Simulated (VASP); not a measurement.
# CaSnF4 (P4/mmm) in VASP: single point with PBEsol

Aim: the single point of CaSnF4 with PBEsol.

Everything below comes from runs of VASP 6.6.1. Logs are shortened: lines on timing, memory, paths and dates and some standing lists are left out, and cuts for length are marked.

## Step 1: The crystal as given

It takes space group P4/mmm (No. 123, tetragonal). Conventional cell: a = 4.005 Å, b = 4.005 Å, c = 5.780 Å, α = 90.00°, β = 90.00°, γ = 90.00°. Ca (site symmetry 4/mmm) has 8 F at 2.42 Å as nearest neighbours. Around Sn (site symmetry 4/mmm) lie 8 F at 2.52 Å. Around F (site symmetry 2mm) lie 2 Ca at 2.42 Å and 2 Sn at 2.52 Å and 1 F at 2.71 Å.

The cell comes from a database or a generator and needn't be the stable form of this composition.

## Step 2: Single point, PBEsol

INCAR reads:

```
SYSTEM = CaSnF4
PREC = Accurate
ENCUT = 520
EDIFF = 1E-7
ISMEAR = 0
SIGMA = 0.01
LREAL = .False.
LASPH = .True.
NELM = 100
ALGO = Normal
ISIF = 2
LWAVE = .False.
LCHARG = .True.
GGA = PS
LELF = .True.
LVHAR = .True.
NBANDS = 35
```

KPOINTS reads:

```
Automatic mesh
0
Gamma
  5 5 4
  0 0 0
```

POSCAR reads:

```
CaSnF4
1.0
    4.0045480000      0.0000000000      0.0000000000
    0.0000000000      4.0045480000      0.0000000000
    0.0000000000      0.0000000000      5.7804670000
Ca Sn F
1 1 4
Direct
    0.0000000000      0.0000000000      0.5000000000
    0.5000000000      0.5000000000      0.0000000000
    0.5000000000      0.0000000000      0.2657380001
    0.5000000000      0.0000000000      0.7342619999
    0.0000000000      0.5000000000      0.7342619999
    0.0000000000      0.5000000000      0.2657380001
```

Potentials or basis: VASP PAW PBE potentials, release 64 (Ca_sv, Sn_d, F).

Command:

```
$ cat potpaw_PBE.64/Ca_sv/POTCAR potpaw_PBE.64/Sn_d/POTCAR potpaw_PBE.64/F/POTCAR > POTCAR
$ mpirun -np 1 vasp_std > vasp.out
```

OUTCAR:

```text
SYSTEM = CaSnF4
   PREC = Accurate
   ENCUT = 520
   EDIFF = 1E-7
   ISMEAR = 0
   LREAL = .False.
   LASPH = .True.
   NELM = 100
   ISIF = 2
   GGA = PS

 ion  position               nearest neighbor table
   1  0.000  0.000  0.500-   3 2.42   4 2.42   5 2.42   6 2.42   5 2.42   6 2.42   3 2.42   4 2.42

   2  0.500  0.500  0.000-   3 2.52   4 2.52   5 2.52   6 2.52   3 2.52   4 2.52   5 2.52   6 2.52

   3  0.500  0.000  0.266-   1 2.42   1 2.42   2 2.52   2 2.52
   4  0.500  0.000  0.734-   1 2.42   1 2.42   2 2.52   2 2.52
   5  0.000  0.500  0.734-   1 2.42   1 2.42   2 2.52   2 2.52
   6  0.000  0.500  0.266-   1 2.42   1 2.42   2 2.52   2 2.52

  LATTYP: Found a simple tetragonal cell.
 ALAT       =     4.0045480000
 C/A-ratio  =     1.4434755183

  Lattice vectors:

 A1 = (   4.0045480000,   0.0000000000,   0.0000000000)
 A2 = (   0.0000000000,   4.0045480000,   0.0000000000)
 A3 = (   0.0000000000,   0.0000000000,   5.7804670000)

Analysis of symmetry for initial positions (statically):
=====================================================================
 Subroutine PRICEL returns:
 Original cell was already a primitive cell.

 Routine SETGRP: Setting up the symmetry group for a
 simple tetragonal supercell.

 Subroutine GETGRP returns: Found 16 space group operations
 (whereof 16 operations were pure point group operations)
 out of a pool of 16 trial point group operations.

The static configuration has the point symmetry D_4h.

Analysis of symmetry for dynamics (positions and initial velocities):
=====================================================================
 Subroutine PRICEL returns:
 Original cell was already a primitive cell.

 Routine SETGRP: Setting up the symmetry group for a
 simple tetragonal supercell.

 Subroutine GETGRP returns: Found 16 space group operations
 (whereof 16 operations were pure point group operations)
 out of a pool of 16 trial point group operations.

The dynamic configuration has the point symmetry D_4h.

 Subroutine INISYM returns: Found 16 space group operations
 (whereof 16 operations are pure point group operations),
 and found     1 'primitive' translations

----------------------------------------------------------------------------------------

                                     Primitive cell

  volume of cell :      92.6979

  direct lattice vectors                    reciprocal lattice vectors
     4.004548000  0.000000000  0.000000000     0.249716073  0.000000000  0.000000000
     0.000000000  4.004548000  0.000000000     0.000000000  0.249716073  0.000000000
     0.000000000  0.000000000  5.780467000     0.000000000  0.000000000  0.172996403

  length of vectors
     4.004548000  4.004548000  5.780467000     0.249716073  0.249716073  0.172996403

  position of ions in fractional coordinates (direct lattice)
     0.000000000  0.000000000  0.500000000
     0.500000000  0.500000000  0.000000000
     0.500000000  0.000000000  0.265738000
     0.500000000  0.000000000  0.734262000
     0.000000000  0.500000000  0.734262000
     0.000000000  0.500000000  0.265738000

  ion indices of the primitive-cell ions
   primitive index   ion index
                 1           1
                 2           2
                 3           3
                 4           4
                 5           5
                 6           6

----------------------------------------------------------------------------------------

 KPOINTS: Automatic mesh

Automatic generation of k-mesh.
 Grid dimensions read from file:
 generate k-points for:    5    5    4

 Generating k-lattice:

  Cartesian coordinates                     Fractional coordinates (reciprocal lattice)
     0.049943215  0.000000000  0.000000000     0.200000000  0.000000000  0.000000000
     0.000000000  0.049943215  0.000000000     0.000000000  0.200000000  0.000000000
     0.000000000  0.000000000  0.043249101     0.000000000  0.000000000  0.250000000

  Length of vectors
     0.049943215  0.049943215  0.043249101

  Shift w.r.t. Gamma in fractional coordinates (k-lattice)
     0.000000000  0.000000000  0.000000000

 Subroutine IBZKPT returns following result:
 ===========================================

 Found     18 irreducible k-points:

 Following reciprocal coordinates:
            Coordinates               Weight
  0.000000  0.000000  0.000000      1.000000
  0.200000  0.000000  0.000000      4.000000
  0.400000  0.000000  0.000000      4.000000
  0.200000  0.200000  0.000000      4.000000
  0.400000  0.200000  0.000000      8.000000
  0.400000  0.400000  0.000000      4.000000
[... 10 lines left out ...]
  0.400000  0.200000  0.500000      8.000000
  0.400000  0.400000  0.500000      4.000000
   k-points           NKPTS =     18   k-points in BZ     NKDIM =     18   number of bands    NBANDS=     35
   number of dos      NEDOS =    301   number of ions     NIONS =      6
   total plane-waves  NPLWV =  43200
   dimension x,y,z NGX =    30 NGY =   30 NGZ =   48
   dimension x,y,z NGXF=    60 NGYF=   60 NGZF=   96
   ions per type =               1   1   4
   NGX,Y,Z   is equivalent  to a cutoff of  12.45, 12.45, 13.80 a.u.
   NGXF,Y,Z  is equivalent  to a cutoff of  24.91, 24.91, 27.61 a.u.
 SYSTEM =  CaSnF4
   PREC   = accura    normal or accurate (medium, high low for compatibility)
   ISTART =      0    job   : 0-new  1-cont  2-samecut
   ICHARG =      2    charge: 1-file 2-atom 10-const
   ISPIN  =      1    spin polarized calculation?
   LNONCOLLINEAR =      F non collinear calculations
   LSORBIT =      F    spin-orbit coupling
   LASPH  =      T    aspherical Exc in radial PAW
   ENCUT  =  520.0 eV  38.22 Ry    6.18 a.u.   7.45  7.45 10.75*2*pi/ulx,y,z
   NELM   =    100;   NELMIN=  2; NELMDL= -5     # of ELM steps
   EDIFF  = 0.1E-06   stopping-criterion for ELM
   LREAL  =      F    real-space projection
   EDIFFG = 0.1E-05   stopping-criterion for IOM
   NSW    =      0    number of steps for IOM
   IBRION =     -1    ionic relax: 0-MD 1-quasi-New 2-CG
   NFREE  =      0    steps in history (QN), initial steepest desc. (CG)
   ISIF   =      2    stress and relaxation
   ISYM   =      2    0-nonsym 1-usesym 2-fastsym
   POTIM  = 0.5000    time-step for ionic-motion
   TEBEG  =    0.0;   TEEND  =   0.0 temperature during run
   PSTRESS=    0.0 pullay stress
   NELECT =      52.0000    total number of electrons
   NUPDOWN=      -1.0000    fix difference up-down
   EMIN   =  10.00;   EMAX   =-10.00  energy-range for DOS
   EFERMI =   0.00;   METHOD = LEGACY
   ISMEAR =     0;   SIGMA  =   0.01  broadening in eV -4-tet -1-fermi 0-gaus
   EFERMI_NEDOS =   21; number of points for ismear=-14 and -15
   IALGO  =     38    algorithm
   IMIX   =      4    mixing-type and parameters
     AMIX     =   0.40;   BMIX     =  1.00
     AMIX_MAG =   1.60;   BMIX_MAG =  1.00
  volume/ion in A,a.u.               =      15.45       104.26
  Fermi-wavevector in a.u.,A,eV,Ry     =   1.350162  2.551437 24.802579  1.822938
  Thomas-Fermi vector in A             =   2.477689
   LORBIT       =      0    0 simple, 1 ext, 2 COOP (PROOUT), +10 PAW based schemes
   GGA     = PS    functional components
   LHFCALC =     F    Hartree Fock is set to
   AEXX    =    0.0000 exact exchange contribution
   IVDW    =     0    specifies the selected vdW correction
   LEPSILON=     F    determine dielectric tensor
   LRPA    =     F    only Hartree local field effects (RPA)
 non-spin polarized calculation
 Gauss-broadening in eV      SIGMA  =   0.01
  energy-cutoff  :      520.00
  volume of cell :       92.70
 maximum number of plane-waves:      2518
 NGX is ok and might be reduce to    30
   NGX = 15   NGY = 15   NGZ = 21

 number of electron      51.9999968 magnetization

 Free energy of the ion-electron system (eV)
  ---------------------------------------------------
  ext. energy  EPLUGINS =         0.00000000
  ---------------------------------------------------
  free energy    TOTEN  =       -32.51692336 eV

  energy without entropy =      -32.51692336  energy(sigma->0) =      -32.51692336

 E-fermi :   2.0175     XC(G=0):  -9.6797

 val. band max:        1.9344954900   @ k =   0.4000   0.4000   0.5000
 cond. band min:       5.3577118161   @ k =   0.0000   0.0000   0.5000
 fundamental gap:      3.4232163261
 Fermi energy:         2.0174811306

 k-point     1 :       0.0000    0.0000    0.0000
  band No.  band energies     occupation
      1     -36.3579      2.00000
      2     -20.0234      2.00000
      3     -20.0165      2.00000
      4     -19.6325      2.00000
      5     -19.3012      2.00000
      6     -17.9408      2.00000
[... 27 lines left out ...]
     34      10.3370      0.00000
     35      10.3370      0.00000

 k-point     2 :       0.2000    0.0000    0.0000
  band No.  band energies     occupation
      1     -36.3555      2.00000
      2     -20.0277      2.00000
      3     -19.9619      2.00000
      4     -19.6966      2.00000
      5     -19.3733      2.00000
      6     -17.9435      2.00000
[... 27 lines left out ...]
     34      10.1258      0.00000
     35      10.3062      0.00000

 k-point     3 :       0.4000    0.0000    0.0000
  band No.  band energies     occupation
      1     -36.3514      2.00000
      2     -20.0823      2.00000
      3     -19.8273      2.00000
      4     -19.7472      2.00000
      5     -19.5136      2.00000
      6     -17.9479      2.00000
[... 27 lines left out ...]
     34      10.2584      0.00000
     35      10.3684      0.00000

 k-point     4 :       0.2000    0.2000    0.0000
  band No.  band energies     occupation
      1     -36.3530      2.00000
      2     -20.0235      2.00000
      3     -19.9051      2.00000
      4     -19.7796      2.00000
      5     -19.4346      2.00000
      6     -17.9462      2.00000
[... 27 lines left out ...]
     34      10.0974      0.00000
     35      10.5877      0.00000

 k-point     5 :       0.4000    0.2000    0.0000
  band No.  band energies     occupation
      1     -36.3490      2.00000
      2     -20.0608      2.00000
      3     -19.8518      2.00000
      4     -19.7813      2.00000
      5     -19.5553      2.00000
      6     -17.9505      2.00000
[... 410 lines left out ...]
 k-point    16 :       0.2000    0.2000    0.5000
  band No.  band energies     occupation
      1     -36.3530      2.00000
      2     -19.9696      2.00000
      3     -19.9582      2.00000
      4     -19.7001      2.00000
      5     -19.5293      2.00000
      6     -17.9461      2.00000
[... 27 lines left out ...]
     34      10.0802      0.00000
     35      11.5254      0.00000

 k-point    17 :       0.4000    0.2000    0.5000
  band No.  band energies     occupation
      1     -36.3490      2.00000
      2     -20.0025      2.00000
      3     -19.8590      2.00000
      4     -19.7870      2.00000
      5     -19.6072      2.00000
      6     -17.9507      2.00000
[... 27 lines left out ...]
     34      10.0651      0.00000
     35      11.4789      0.00000

 k-point    18 :       0.4000    0.4000    0.5000
  band No.  band energies     occupation
      1     -36.3450      2.00000
      2     -20.0396      2.00000
      3     -20.0058      2.00000
      4     -19.6692      2.00000
      5     -19.5986      2.00000
      6     -17.9564      2.00000
[... 27 lines left out ...]
     34      10.0201      0.00000
     35      10.1437      0.00000

------------------------ aborting loop because EDIFF is reached ----------------------------------------

  FORCE on cell =-STRESS in cart. coord.  units (eV):
  Direction    XX          YY          ZZ          XY          YZ          ZX
  --------------------------------------------------------------------------------------
  -------------------------------------------------------------------------------------
  Total       -1.9504260     -1.9504260     -2.2363754      0.0000000      0.0000000      0.0000000
  in kB      -33.7108830    -33.7108830    -38.6531909      0.0000000      0.0000000      0.0000000
  external PRESSURE =     -35.3583190 kB  Pullay stress =       0.0000000 kB

 VOLUME and BASIS-vectors are now :
 -----------------------------------------------------------------------------
  energy-cutoff  :      520.00
  volume of cell :       92.70
      direct lattice vectors                 reciprocal lattice vectors
     4.004548000  0.000000000  0.000000000     0.249716073  0.000000000  0.000000000
     0.000000000  4.004548000  0.000000000     0.000000000  0.249716073  0.000000000
     0.000000000  0.000000000  5.780467000     0.000000000  0.000000000  0.172996403

 POSITION                                       TOTAL-FORCE (eV/Angst)
 -----------------------------------------------------------------------------------
      0.00000      0.00000      2.89023         0.000000      0.000000      0.000000
      2.00227      2.00227      0.00000         0.000000      0.000000      0.000000
      2.00227      0.00000      1.53609         0.000000      0.000000     -0.062708
      2.00227      0.00000      4.24438        -0.000000     -0.000000      0.062708
      0.00000      2.00227      4.24438         0.000000     -0.000000      0.062708
      0.00000      2.00227      1.53609         0.000000     -0.000000     -0.062708
 -----------------------------------------------------------------------------------
    total drift:                                0.000000      0.000000     -0.000000

  FREE ENERGIE OF THE ION-ELECTRON SYSTEM (eV)
  ---------------------------------------------------
  free  energy   TOTEN  =       -32.5169233585 eV

  energy  without entropy=      -32.5169233585  energy(sigma->0) =      -32.51692336
```

It took 58 s on 1 thread of Intel Xeon Platinum 8488C (Sapphire Rapids), shared host; peak memory 0.22 GiB.

Results:

```
Free energy            : -32.5169 eV
Pressure               : -3.5 GPa
Largest force          : 0.063 eV/Å
Band gap on the k mesh : 3.42 eV, indirect (least direct gap 4.12 eV)
```

Forces on the atoms (eV/Å):
```
Ca   0.000  0.000  0.000
Sn   0.000  0.000  0.000
F    0.000  0.000 -0.063
F    0.000  0.000  0.063
F    0.000  0.000  0.063
F    0.000  0.000 -0.063
```

Stress tensor (GPa, compression positive):
```
-3.37  0.00  0.00
 0.00 -3.37  0.00
 0.00  0.00 -3.87
```

Levels at points of the mesh, in eV from the valence-band top:
```
           k point  band 22  band 23  band 24  band 25  band 26  band 27  band 28  band 29  band 30  band 31
(0.00, 0.00, 0.00)    -2.60    -2.50    -2.50    -2.37    -1.76     4.51     5.98     6.08     6.08     7.04
(0.00, 0.00, 0.50)    -2.67    -2.67    -2.49    -2.49    -0.69     3.42     6.10     6.10     6.48     7.05
```

Caveat: the PAW data sets were made with another functional, which shifts forces and pressure a little; spin-orbit coupling is left out, which moves the levels of the heavy elements; an odd mesh through Γ misses points on the zone boundary, where band edges often lie.
